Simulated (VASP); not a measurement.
# Ti4Si8F in VASP: single point with PBEsol

Aim: the single point of Ti4Si8F with PBEsol.

All numbers are computed with VASP 6.6.1; they aren't measurements. Logs are shortened: lines on timing, memory, paths and dates and some standing lists are left out, and cuts for length are marked.

## (1) The cell of the first run

The cell holds a slab with vacuum, 13 atoms: a = 3.517 Å, b = 3.556 Å, c = 30.383 Å, α = 90.00°, β = 90.00°, γ = 90.00°.

## (2) Single point, PBEsol

Input file INCAR:

```
SYSTEM = Ti4Si8F
ALGO     = Normal         ! electronic algorithm
DIPOL    = 0.5 0.5 0.482
EDIFF    = 1E-6           ! SCF threshold, eV
ENCUT    = 520            ! plane-wave cutoff, eV
GGA      = PS             ! functional
IDIPOL   = 3            
ISIF     = 2              ! what is computed and relaxed
ISMEAR   = 0              ! smearing method
LASPH    = .TRUE.         ! aspherical terms in the spheres
LCHARG   = .FALSE.        ! write CHGCAR
LDIPOL   = .TRUE.       
LREAL    = .FALSE.        ! projectors in reciprocal space
LWAVE    = .FALSE.        ! write WAVECAR
NBANDS   = 56             ! bands
NELM     = 100            ! most SCF steps
PREC     = Accurate       ! precision mode
SIGMA    = 0.1            ! smearing width, eV
```

Input file KPOINTS:

```
k-points
0
G
  8 8 1
  0 0 0
```

Input file POSCAR:

```
Ti4Si8F
1.0
    3.5170496077      0.0000000000      0.0000000000
    0.0000000000      3.5556151843      0.0000000000
    0.0000000000      0.0000000000     30.3828910450
Si Ti F
8 4 1
Direct
    0.0000000000      0.2500000000      0.2797627121
    0.5000000000      0.7500000000      0.2800089123
    0.0000000000      0.7500000000      0.3633653496
    0.0000000000      0.2500000000      0.4160734522
    0.5005447156      0.2502447943      0.4988478894
    0.0005224372      0.7501901382      0.4996505111
    0.5010793159      0.7504258251      0.5828901376
    0.5019282299      0.2506793311      0.6359934207
    0.5000000000      0.2500000000      0.3446952118
    0.5000000000      0.7500000000      0.4347435900
    0.0009652973      0.2502757722      0.5641338127
    0.0021912150      0.7509738161      0.6558783735
    0.0052290346      0.7528643805      0.7134824282
```

Potentials or basis: VASP PAW PBE potentials, release 64 (Si, Ti_sv, F).

The run is started by

```console
cat potpaw_PBE.64/Si/POTCAR potpaw_PBE.64/Ti_sv/POTCAR potpaw_PBE.64/F/POTCAR > POTCAR
mpirun -np 1 vasp_std > vasp.out
```

OUTCAR:

```text
SYSTEM = Ti4Si8F
   EDIFF = 1E-6
   ENCUT = 520
   GGA = PS
   ISIF = 2
   ISMEAR = 0
   LASPH = .TRUE.
   LREAL = .FALSE.
   NELM = 100
   PREC = Accurate

 ion  position               nearest neighbor table
   1  0.000  0.250  0.280-   2 2.50   2 2.50   2 2.50   2 2.50   9 2.64   9 2.64   3 3.10   3 3.10

   2  0.500  0.750  0.280-   1 2.50   1 2.50   1 2.50   1 2.50   9 2.65   9 2.65   3 3.08   3 3.08

   3  0.000  0.750  0.363-   4 2.39   4 2.39   9 2.56   9 2.56   9 2.56   9 2.56  10 2.79  10 2.79
                             2 3.08   2 3.08   1 3.10   1 3.10
   4  0.000  0.250  0.416-   3 2.39   3 2.39  10 2.56  10 2.56  10 2.56  10 2.56   9 2.79   9 2.79
                             5 3.07   5 3.07   6 3.10   6 3.10
   5  0.501  0.250  0.499-   6 2.50   6 2.50   6 2.50   6 2.50  10 2.64  10 2.64  11 2.65  11 2.65
                             4 3.07   4 3.07   7 3.11   7 3.11
   6  0.001  0.750  0.500-   5 2.50   5 2.50   5 2.50   5 2.50  10 2.64  10 2.64  11 2.65  11 2.65
                             7 3.08   7 3.08   4 3.10   4 3.10
   7  0.501  0.750  0.583-   8 2.40   8 2.40  11 2.56  11 2.56  11 2.56  11 2.57  12 2.83  12 2.83
                             6 3.08   6 3.08   5 3.11   5 3.11
   8  0.502  0.251  0.636-   7 2.40   7 2.40  12 2.57  12 2.57  12 2.57  12 2.57  11 2.80  11 2.81

   9  0.500  0.250  0.345-   3 2.56   3 2.56   3 2.56   3 2.56   1 2.64   1 2.64   2 2.65   2 2.65
                             4 2.79   4 2.79
  10  0.500  0.750  0.435-   4 2.56   4 2.56   4 2.56   4 2.56   5 2.64   5 2.64   6 2.64   6 2.64
                             3 2.79   3 2.79
  11  0.001  0.250  0.564-   7 2.56   7 2.56   7 2.56   7 2.57   6 2.65   6 2.65   5 2.65   5 2.65
                             8 2.80   8 2.81
  12  0.002  0.751  0.656-  13 1.75   8 2.57   8 2.57   8 2.57   8 2.57   7 2.83   7 2.83
  13  0.005  0.753  0.713-  12 1.75

  LATTYP: Found a simple orthorhombic cell.
 ALAT       =     3.5170496077
 B/A-ratio  =     1.0109653206
 C/A-ratio  =     8.6387439570

  Lattice vectors:

 A1 = (   3.5170496077,   0.0000000000,   0.0000000000)
 A2 = (   0.0000000000,   3.5556151843,   0.0000000000)
 A3 = (   0.0000000000,   0.0000000000,  30.3828910450)

Analysis of symmetry for initial positions (statically):
=====================================================================
 Subroutine PRICEL returns:
 Original cell was already a primitive cell.

 Routine SETGRP: Setting up the symmetry group for a
 simple orthorhombic supercell.

 Subroutine GETGRP returns: Found  1 space group operations
 (whereof  1 operations were pure point group operations)
 out of a pool of  8 trial point group operations.

The static configuration has the point symmetry C_1 .

Analysis of symmetry for dynamics (positions and initial velocities):
=====================================================================
 Subroutine PRICEL returns:
 Original cell was already a primitive cell.

 Routine SETGRP: Setting up the symmetry group for a
 simple orthorhombic supercell.

 Subroutine GETGRP returns: Found  1 space group operations
 (whereof  1 operations were pure point group operations)
 out of a pool of  8 trial point group operations.

The dynamic configuration has the point symmetry C_1 .

 Subroutine INISYM returns: Found  1 space group operations
 (whereof  1 operations are pure point group operations),
 and found     1 'primitive' translations

----------------------------------------------------------------------------------------

                                     Primitive cell

  volume of cell :     379.9464

  direct lattice vectors                    reciprocal lattice vectors
     3.517049608  0.000000000  0.000000000     0.284329228  0.000000000  0.000000000
     0.000000000  3.555615184  0.000000000     0.000000000  0.281245283  0.000000000
     0.000000000  0.000000000 30.382891045     0.000000000  0.000000000  0.032913260

  length of vectors
     3.517049608  3.555615184 30.382891045     0.284329228  0.281245283  0.032913260

  position of ions in fractional coordinates (direct lattice)
     0.000000000  0.250000000  0.279762712
     0.500000000  0.750000000  0.280008912
     0.000000000  0.750000000  0.363365350
[... 46 lines left out ...]
     0.000000000  0.000000000  0.000000000

 Subroutine IBZKPT returns following result:
 ===========================================

 Found     34 irreducible k-points:

 Following reciprocal coordinates:
            Coordinates               Weight
  0.000000  0.000000  0.000000      1.000000
  0.125000  0.000000  0.000000      2.000000
  0.250000  0.000000  0.000000      2.000000
  0.375000  0.000000  0.000000      2.000000
  0.500000  0.000000  0.000000      1.000000
  0.000000  0.125000  0.000000      2.000000
[... 16 lines left out ...]
  0.125000  0.375000  0.000000      2.000000
  0.125000 -0.375000  0.000000      2.000000
 [... further k-points ...]
   k-points           NKPTS =     34   k-points in BZ     NKDIM =     34   number of bands    NBANDS=     56
   number of dos      NEDOS =    301   number of ions     NIONS =     13
   total plane-waves  NPLWV = 188160
   dimension x,y,z NGX =    28 NGY =   28 NGZ =  240
   dimension x,y,z NGXF=    56 NGYF=   56 NGZF=  480
   ions per type =               8   4   1
   NGX,Y,Z   is equivalent  to a cutoff of  13.24, 13.09, 13.13 a.u.
   NGXF,Y,Z  is equivalent  to a cutoff of  26.47, 26.18, 26.26 a.u.
 SYSTEM =  Ti4Si8F
   PREC   = accura    normal or accurate (medium, high low for compatibility)
   ISTART =      0    job   : 0-new  1-cont  2-samecut
   ICHARG =      2    charge: 1-file 2-atom 10-const
   ISPIN  =      1    spin polarized calculation?
   LNONCOLLINEAR =      F non collinear calculations
   LSORBIT =      F    spin-orbit coupling
   LASPH  =      T    aspherical Exc in radial PAW
   ENCUT  =  520.0 eV  38.22 Ry    6.18 a.u.   6.54  6.61 56.49*2*pi/ulx,y,z
   NELM   =    100;   NELMIN=  2; NELMDL= -5     # of ELM steps
   EDIFF  = 0.1E-05   stopping-criterion for ELM
   LREAL  =      F    real-space projection
   EDIFFG = 0.1E-04   stopping-criterion for IOM
   NSW    =      0    number of steps for IOM
   IBRION =     -1    ionic relax: 0-MD 1-quasi-New 2-CG
   NFREE  =      0    steps in history (QN), initial steepest desc. (CG)
   ISIF   =      2    stress and relaxation
   ISYM   =      2    0-nonsym 1-usesym 2-fastsym
   POTIM  = 0.5000    time-step for ionic-motion
   TEBEG  =    0.0;   TEEND  =   0.0 temperature during run
   PSTRESS=    0.0 pullay stress
   NELECT =      87.0000    total number of electrons
   NUPDOWN=      -1.0000    fix difference up-down
   EMIN   =  10.00;   EMAX   =-10.00  energy-range for DOS
   EFERMI =   0.00;   METHOD = LEGACY
   ISMEAR =     0;   SIGMA  =   0.10  broadening in eV -4-tet -1-fermi 0-gaus
   EFERMI_NEDOS =   21; number of points for ismear=-14 and -15
   IALGO  =     38    algorithm
   IMIX   =      4    mixing-type and parameters
     AMIX     =   0.40;   BMIX     =  1.00
     AMIX_MAG =   1.60;   BMIX_MAG =  1.00
  volume/ion in A,a.u.               =      29.23       197.23
  Fermi-wavevector in a.u.,A,eV,Ry     =   1.001553  1.892660 13.648110  1.003108
  Thomas-Fermi vector in A             =   2.133982
   LORBIT       =      0    0 simple, 1 ext, 2 COOP (PROOUT), +10 PAW based schemes
   GGA     = PS    functional components
   LHFCALC =     F    Hartree Fock is set to
   AEXX    =    0.0000 exact exchange contribution
   IVDW    =     0    specifies the selected vdW correction
   LEPSILON=     F    determine dielectric tensor
   LRPA    =     F    only Hartree local field effects (RPA)
 non-spin polarized calculation
 Gauss-broadening in eV      SIGMA  =   0.10
  energy-cutoff  :      520.00
  volume of cell :      379.95
 maximum number of plane-waves:     10309
 NGX is ok and might be reduce to    28
   NGX = 13   NGY = 13   NGZ =113

 dipolmoment           0.000000      0.000000     -0.399149 electrons x Angstroem

 number of electron      87.0000004 magnetization

 dipolmoment           0.000000      0.000000      0.092870 electrons x Angstroem

 Free energy of the ion-electron system (eV)
  ---------------------------------------------------
  ext. energy  EPLUGINS =         0.00000000
  ---------------------------------------------------
  free energy    TOTEN  =       -90.37727420 eV

  energy without entropy =      -90.35156244  energy(sigma->0) =      -90.36441832

 E-fermi :   1.5924     XC(G=0):  -6.0412

 val. band max:        1.5819466758   @ k =   0.5000   0.0000   0.0000
 cond. band min:       1.5968034530   @ k =   0.0000   0.2500   0.0000
 fundamental gap:      0.0148567773
 Fermi energy:         1.5923770670

 k-point     1 :       0.0000    0.0000    0.0000
  band No.  band energies     occupation
      1     -55.6758      2.00000
      2     -54.8913      2.00000
      3     -54.8648      2.00000
      4     -54.7790      2.00000
      5     -32.5279      2.00000
      6     -31.9513      2.00000
[... 1381 lines left out ...]
     54       3.7504      0.00000
     55       3.8186      0.00000

 [... further k-points ...]

 [bands above 55 left out]

------------------------ aborting loop because EDIFF is reached ----------------------------------------

 vacuum level on the upper side and lower side of the slab       (xc-potential included)         0.418        -0.915

  FORCE on cell =-STRESS in cart. coord.  units (eV):
  Direction    XX          YY          ZZ          XY          YZ          ZX
  --------------------------------------------------------------------------------------
  -------------------------------------------------------------------------------------
  Total       -0.9032494     -1.1697142      1.9457187      0.0002283     -0.0366217     -0.0756102
  in kB       -3.8088679     -4.9325101      8.2048055      0.0009626     -0.1544284     -0.3188371
  external PRESSURE =      -0.1788575 kB  Pullay stress =       0.0000000 kB

 VOLUME and BASIS-vectors are now :
 -----------------------------------------------------------------------------
  energy-cutoff  :      520.00
  volume of cell :      379.95
      direct lattice vectors                 reciprocal lattice vectors
     3.517049608  0.000000000  0.000000000     0.284329228  0.000000000  0.000000000
     0.000000000  3.555615184  0.000000000     0.000000000  0.281245283  0.000000000
     0.000000000  0.000000000 30.382891045     0.000000000  0.000000000  0.032913260

 POSITION                                       TOTAL-FORCE (eV/Angst)
 -----------------------------------------------------------------------------------
      0.00000      0.88890      8.50000        -0.000143      0.000096     -0.411497
      1.75852      2.66671      8.50748         0.000017     -0.000042     -0.234400
      0.00000      2.66671     11.04009         0.000063      0.000031     -0.522881
      0.00000      0.88890     12.64151         0.000682      0.000305     -0.020235
      1.76044      0.88977     15.15644         0.000518     -0.002418     -0.007192
      0.00184      2.66739     15.18083        -0.001145      0.001095     -0.002642
      1.76232      2.66823     17.70989         0.002466      0.001692      0.000226
      1.76531      0.89132     19.32332         0.000857      0.002219      0.005389
      1.75852      0.88890     10.47284         0.000540      0.000224      0.965670
      1.75852      2.66671     13.20877         0.008304      0.003308      0.214820
      0.00339      0.88988     17.14002         0.001405      0.002478      0.007809
      0.00771      2.67017     19.92748        -0.009052     -0.004458     -0.232988
      0.01839      2.67690     21.67766        -0.004510     -0.004531      0.237920
 -----------------------------------------------------------------------------------
    total drift:                               -0.000664     -0.000683      0.000244

  FREE ENERGIE OF THE ION-ELECTRON SYSTEM (eV)
  ---------------------------------------------------
  free  energy   TOTEN  =       -90.3772742017 eV

  energy  without entropy=      -90.3515624429  energy(sigma->0) =      -90.36441832

 vacuum level on the upper side and lower side of the slab         7.903         6.551
```

It took 19 min on 1 thread of Intel Xeon 6975P-C (Granite Rapids), shared host; peak memory 0.79 GiB.

What came out:

```
Free energy            : -90.3773 eV
Largest force          : 0.966 eV/Å
Band gap on the k mesh : zero (an odd number of electrons rules out a gap without spin polarisation)
```

Forces on the atoms (eV/Å):
```
Si   0.000  0.000 -0.411
Si   0.000  0.000 -0.234
Si   0.000  0.000 -0.523
Si   0.001  0.000 -0.020
Si   0.001 -0.002 -0.007
Si  -0.001  0.001 -0.003
Si   0.002  0.002  0.000
Si   0.001  0.002  0.005
Ti   0.001  0.000  0.966
Ti   0.008  0.003  0.215
Ti   0.001  0.002  0.008
Ti  -0.009 -0.004 -0.233
F   -0.005 -0.005  0.238
```

Caveat: the PAW data sets were made with another functional, which shifts forces and pressure a little; an odd number of electrons without spin polarisation forces a metal; a magnetic or distorted state may lie lower.
